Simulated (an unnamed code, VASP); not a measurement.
# Cross-check of SO3 (P2_1/c) between VASP and the unnamed code

One calculation is typed for both programs; each brings its own data sets. How far apart do they land? The two relaxations start from unlike cells of this crystal (the structure described is the unnamed code's start), so only their ends are compared.

Calculated with the unnamed code; plane waves, with VASP 6.6.1 beside it; LDA.

## 1. The starting structure

Symmetry: P2_1/c, No. 14, monoclinic system. The conventional cell has a = 6.139 Å, b = 4.061 Å, c = 9.085 Å, α = 90.00°, β = 109.66°, γ = 90.00°. Nearest to S lie 4 O at 1.40 to 1.63 Å. Nearest to O lie 1 S at 1.40 Å. Nearest to O lie 2 S at 1.63 Å. Farther neighbours and most contacts between anions are not listed.

## 2. VASP: relaxation of cell and atoms, LDA

The relaxed volume is the usual yardstick between codes: in a stiff, nearly cubic crystal its relative difference is about their pressure difference at one cell divided by the bulk modulus.

Lines of VASP's logs that name or quote its potential files are left out.

Contents of INCAR:

```
SYSTEM = SO3
PREC = Accurate
ENCUT = 600
EDIFF = 1E-07
NELM = 120
ISMEAR = -1
SIGMA = 0.01
LREAL = .FALSE.
ALGO = Normal
GGA = PW92
NBANDS = 64
LORBIT = 11
LWAVE = .FALSE.
LCHARG = .FALSE.
ISIF = 3
IBRION = 2
NSW = 80
EDIFFG = -0.005
LASPH = .TRUE.
GGA_COMPAT = .FALSE.
NELMIN = 4
EFERMI = MIDGAP
KPAR = 4
```

Contents of POSCAR:

```
SO3
1.0
    5.8839547245      0.0000000000      0.0230910586
    0.0000000000      3.9911965242      0.0000000000
   -2.8972994763      0.0000000000      8.0840255422
S O
4 12
Direct
    0.8148915294      0.5243257345      0.2042379111
    0.1851083892      0.4756742655      0.7957620889
    0.8148915294      0.9756742655      0.7042379111
    0.1851083892      0.0243257345      0.2957620889
    0.2915648497      0.3013236097      0.9437959937
    0.6952642318      0.1491329573      0.7957172488
    0.3047356867      0.6491329573      0.7042827512
    0.2915648497      0.1986763903      0.4437959937
    0.9963560816      0.7265226726      0.8371124114
    0.7084350689      0.8013236097      0.5562040063
    0.6952642318      0.3508670427      0.2957172488
    0.0036438370      0.2734773274      0.1628875886
    0.3047356867      0.8508670427      0.2042827512
    0.9963560816      0.7734773274      0.3371124114
    0.7084350689      0.6986763903      0.0562040063
    0.0036438370      0.2265226726      0.6628875886
```

Contents of KPOINTS:

```
Automatic mesh
0
Gamma
5 7 3
0 0 0
```

The projector-augmented-wave data sets are S and O (LDA family, release 64).

On the command line:

```console
mpirun -np 4 vasp_std
```

Numbers of over 12 decimals in the logs are rounded to 6 here.

Output:

```text
[banner, memory and clock lines left out]
running    4 mpi-ranks, on    1 nodes
 distrk:  each k-point on    1 cores,    4 groups
 distr:  one band on    1 cores,    1 groups

 POSCAR found type information on POSCAR S O
 POSCAR found :  2 types and      16 ions
|                                                                             |
|               ----> ADVICE to this user running VASP <----                  |
|                                                                             |
|     You enforced a specific xc type in the INCAR file but a different       |
|     [... a line on the potential file left out ...]
|     I HOPE YOU KNOW WHAT YOU ARE DOING!                                     |
|                                                                             |

 LDA part: xc-table for (Slater(with rela. corr.)+PW92), standard interpolation
 POSCAR, INCAR and KPOINTS ok, starting setup
 FFT: planning ... GRIDC
 FFT: planning ... GRID_SOFT
 FFT: planning ... GRID
 WAVECAR not read
 entering main loop
       N       E                     dE             d eps       ncg     rms          rms(c)
DAV:   1     0.687290816884E+03    0.68729E+03   -0.57309E+04  4136   0.160E+03
DAV:   2    -0.767890957832E+02   -0.76408E+03   -0.74078E+03  5056   0.353E+02
DAV:   3    -0.121143173064E+03   -0.44354E+02   -0.43925E+02  4952   0.885E+01
DAV:   4    -0.121780252187E+03   -0.63708E+00   -0.63330E+00  4952   0.115E+01
DAV:   5    -0.121791467169E+03   -0.11215E-01   -0.11209E-01  4760   0.150E+00    0.841E+01
DAV:   6    -0.105093468522E+03    0.16698E+02   -0.52222E+01  4760   0.342E+01    0.474E+01
DAV:   7    -0.105014985172E+03    0.78483E-01   -0.53844E+00  4752   0.106E+01    0.926E+00
DAV:   8    -0.104950135475E+03    0.64850E-01   -0.21894E-01  4896   0.243E+00    0.188E+00
DAV:   9    -0.104942052641E+03    0.80828E-02   -0.43340E-02  4888   0.147E+00    0.628E-01
DAV:  10    -0.104941102540E+03    0.95010E-03   -0.94325E-03  4608   0.520E-01    0.553E-01
DAV:  11    -0.104940643099E+03    0.45944E-03   -0.13431E-03  4880   0.173E-01    0.348E-01
DAV:  12    -0.104940469219E+03    0.17388E-03   -0.10139E-03  4456   0.171E-01    0.973E-02
DAV:  13    -0.104940469322E+03   -0.10355E-06   -0.11511E-04  4808   0.504E-02    0.445E-02
DAV:  14    -0.104940467875E+03    0.14473E-05   -0.50147E-06  4736   0.100E-02    0.198E-02
DAV:  15    -0.104940466618E+03    0.12572E-05   -0.94409E-06  4560   0.193E-02    0.342E-03
DAV:  16    -0.104940466627E+03   -0.86657E-08   -0.10863E-06  4824   0.545E-03    0.426E-03
DAV:  17    -0.104940466593E+03    0.33573E-07   -0.54077E-08  2552   0.135E-03
   1 F= -.10494047E+03 E0= -.10494047E+03  d E =-.104940E+03
[...]
2 F= -.10494043E+03 E0= -.10494043E+03  d E =0.329203E-04
[...]
3 F= -.10494048E+03 E0= -.10494048E+03  d E =-.148769E-04
[...]
4 F= -.10494046E+03 E0= -.10494046E+03  d E =0.165955E-04
[...]
5 F= -.10494049E+03 E0= -.10494049E+03  d E =-.592834E-05
 curvature:  -0.22 expect dE=-0.294E-05 dE for cont linesearch -0.127E-07
 trial: gam= 0.30120 g(F)=  0.108E-04 g(S)=  0.239E-05 ort =-0.187E-05 (trialstep = 0.758E+00)
 search vector abs. value=  0.176E-04
 bond charge predicted
       N       E                     dE             d eps       ncg     rms          rms(c)
DAV:   1    -0.104940501140E+03   -0.13715E-04   -0.14942E-03  4096   0.181E-01    0.240E-02
DAV:   2    -0.104940496534E+03    0.46054E-05   -0.41906E-05  4864   0.292E-02    0.140E-02
DAV:   3    -0.104940495143E+03    0.13908E-05   -0.19694E-06  4832   0.716E-03    0.739E-03
DAV:   4    -0.104940494557E+03    0.58648E-06   -0.17257E-06  4776   0.575E-03    0.198E-03
DAV:   5    -0.104940494537E+03    0.20322E-07   -0.11863E-07  2400   0.209E-03
   6 F= -.10494049E+03 E0= -.10494049E+03  d E =-.713835E-05
 trial-energy change:   -0.000007  1 .order   -0.000007   -0.000010   -0.000004
 step:   1.3110(harm=  1.3110)  dis= 0.00022  next Energy=  -104.940496 (dE=-0.825E-05)
 reached required accuracy - stopping structural energy minimisation
```

Parts of OUTCAR (step 2):

```text
ion  position               nearest neighbor table
   1  0.815  0.524  0.204-  11 1.40  15 1.40  14 1.62  12 1.62
   2  0.185  0.476  0.796-   7 1.40   5 1.40  16 1.62   9 1.62
   3  0.815  0.976  0.704-   6 1.40  10 1.40   9 1.62  16 1.62
   4  0.185  0.024  0.296-  13 1.40   8 1.40  12 1.62  14 1.62
   5  0.292  0.301  0.944-   2 1.40
   6  0.695  0.149  0.796-   3 1.40
   7  0.305  0.649  0.704-   2 1.40
   8  0.292  0.199  0.444-   4 1.40
   9  0.996  0.727  0.837-   3 1.62   2 1.62
  10  0.708  0.801  0.556-   3 1.40
  11  0.695  0.351  0.296-   1 1.40
  12  0.004  0.273  0.163-   4 1.62   1 1.62
  13  0.305  0.851  0.204-   4 1.40
  14  0.996  0.773  0.337-   1 1.62   4 1.62
  15  0.708  0.699  0.056-   1 1.40
  16  0.004  0.227  0.663-   2 1.62   3 1.62

  LATTYP: Found a simple monoclinic cell.
 ALAT       =     5.8840000337
 B/A-ratio  =     0.6783134775
 C/A-ratio  =     1.4594728420
 COS(beta)  =    -0.3336872902

 Subroutine GETGRP returns: Found  4 space group operations
 (whereof  2 operations were pure point group operations)

The static configuration has the point symmetry S_2 .
 The point group associated with its full space group is C_2h.

 Found     32 irreducible k-points:

   k-points           NKPTS =     32   k-points in BZ     NKDIM =     32   number of bands    NBANDS=     64

   dimension x,y,z NGX =    48 NGY =   32 NGZ =   70
   dimension x,y,z NGXF=    96 NGYF=   64 NGZF=  140

   ENCUT  =  600.0 eV  44.10 Ry    6.64 a.u.  11.75  7.97 17.15*2*pi/ulx,y,z

   NELECT =      96.0000    total number of electrons

 k-points in reciprocal lattice and weights: Automatic mesh
   0.00000000  0.00000000  0.00000000       0.010
   0.20000000  0.00000000  0.00000000       0.019
   0.40000000  0.00000000 -0.00000000       0.019
   0.00000000  0.14285714  0.00000000       0.019
   0.20000000  0.14285714  0.00000000       0.038
   0.40000000  0.14285714 -0.00000000       0.038
   0.00000000  0.28571429  0.00000000       0.019
   0.20000000  0.28571429  0.00000000       0.038
   0.40000000  0.28571429 -0.00000000       0.038
[...]
-0.40000000  0.42857143  0.33333333       0.038
  -0.20000000  0.42857143  0.33333333       0.038

 average (electrostatic) potential at core
       1 -94.5302       2 -94.5302       3 -94.5302       4 -94.5302       5 -74.4944
       6 -74.5060       7 -74.5060       8 -74.4944       9 -76.2504      10 -74.4944
      11 -74.5060      12 -76.2503      13 -74.5060      14 -76.2504      15 -74.4944
      16 -76.2503

 E-fermi :   2.7263

 k-point     1 :       0.0000    0.0000    0.0000
  band No.  band energies     occupation
    ...
     44      -0.6625      2.00000
     45      -0.5017      2.00000
     46      -0.3383      2.00000
     47      -0.3366      2.00000
     48      -0.1072      2.00000
     49       5.4584      0.00000
     50       6.3657      0.00000
     51       6.8772      0.00000
     52       7.2563      0.00000
     53       7.7525      0.00000
    ...

 k-point     2 :       0.2000    0.0000    0.0000
  band No.  band energies     occupation
    ...
     44      -0.6584      2.00000
     45      -0.5514      2.00000
     46      -0.4656      2.00000
     47      -0.2433      2.00000
     48      -0.0745      2.00000
     49       5.7158      0.00000
     50       6.3708      0.00000
     51       6.8208      0.00000
     52       7.2821      0.00000
     53       7.5820      0.00000
    ...

 k-point     3 :       0.4000    0.0000   -0.0000
  band No.  band energies     occupation
    ...
     44      -0.6800      2.00000
     45      -0.6577      2.00000
     46      -0.5854      2.00000
     47      -0.1961      2.00000
     48      -0.0057      2.00000
     49       6.1872      0.00000
     50       6.4009      0.00000
     51       6.7224      0.00000
     52       7.2787      0.00000
     53       7.3628      0.00000
    ...

  Total        0.0229907     -0.0075858     -0.0013387      0.0000000      0.0000000     -0.0078796
  in kB        0.1936692     -0.0639013     -0.0112769      0.0000000      0.0000000     -0.0663758
  external PRESSURE =       0.0394970 kB  Pullay stress =       0.0000000 kB

  energy-cutoff  :      600.00
  volume of cell :      190.20
      direct lattice vectors                 reciprocal lattice vectors
     5.885687108  0.000000000  0.023453930     0.169661367  0.000000000  0.060811915
     0.000000000  3.991581184  0.000000000     0.000000000  0.250527286  0.000000000
    -2.897654922  0.000000000  8.084272527    -0.000492218  0.000000000  0.123520542

 POSITION                                       TOTAL-FORCE (eV/Angst)
 -----------------------------------------------------------------------------------
      4.20431      2.09295      1.67024         0.003956      0.001087     -0.000125
     -1.21628      1.89863      6.43749        -0.003956     -0.001087      0.000125
      2.75548      3.89442      5.71237         0.003956     -0.001087     -0.000125
      0.23255      0.09716      2.39535        -0.003956      0.001087      0.000125
     -1.01874      1.20276      7.63676        -0.001293     -0.000760      0.000319
      1.78637      0.59519      6.44897        -0.000810      0.000081      0.001560
     -0.24717      2.59098      5.70089         0.000810      0.000081     -0.001560
      0.43009      0.79303      3.59463        -0.001293      0.000760      0.000319
      3.43878      2.90010      6.79103         0.001482      0.001716     -0.000362
      2.55794      3.19855      4.51310         0.001293     -0.000760     -0.000319
      3.23520      1.40060      2.40684        -0.000810     -0.000081      0.001560
     -0.45075      1.09148      1.31670        -0.001482     -0.001716      0.000362
      1.20166      3.39639      1.65875         0.000810     -0.000081     -0.001560
      4.88761      3.08727      2.74889         0.001482     -0.001716     -0.000362
      4.00677      2.78882      0.47096         0.001293      0.000760     -0.000319
     -1.89958      0.90431      5.35884        -0.001482      0.001716      0.000362
 -----------------------------------------------------------------------------------
    total drift:                                0.003996      0.000000      0.000124

  FREE ENERGIE OF THE ION-ELECTRON SYSTEM (eV)
  ---------------------------------------------------
  free  energy   TOTEN  =      -104.9404945367 eV

  energy  without entropy=     -104.9404945367  energy(sigma->0) =     -104.94049454

 reached required accuracy - stopping structural energy minimisation

 total charge
# of ion       s       p       d       tot
------------------------------------------
    1        1.243   2.300   0.000   3.543
    2        1.243   2.300   0.000   3.543
    3        1.243   2.300   0.000   3.543
    4        1.243   2.300   0.000   3.543
    5        1.599   3.540   0.000   5.139
    6        1.598   3.539   0.000   5.138
    7        1.598   3.539   0.000   5.138
    8        1.599   3.540   0.000   5.139
    9        1.572   3.548   0.000   5.120
   10        1.599   3.540   0.000   5.139
   11        1.598   3.539   0.000   5.138
   12        1.572   3.548   0.000   5.120
   13        1.598   3.539   0.000   5.138
   14        1.572   3.548   0.000   5.120
   15        1.599   3.540   0.000   5.139
   16        1.572   3.548   0.000   5.120
--------------------------------------------------
tot         24.048  51.710   0.000  75.758

[... 3 further parts left out ...]
```

(Part 1 of 2 ends here.)

[Lines on the potential files, build, host, timing and source positions are cut from VASP's logs without a mark.]

[Logs are printed without paths, hosts, clocks, repeated set-up lines and the standing remarks that a program may print on its own settings, such as how far it seeks lower states.]

[Hosts, paths, dates, database ids (printed as entryN), source tags and the programs' standing remarks are cut or masked in the printed files.]

[VASP runs that did not converge can be left out without a line of their own.]
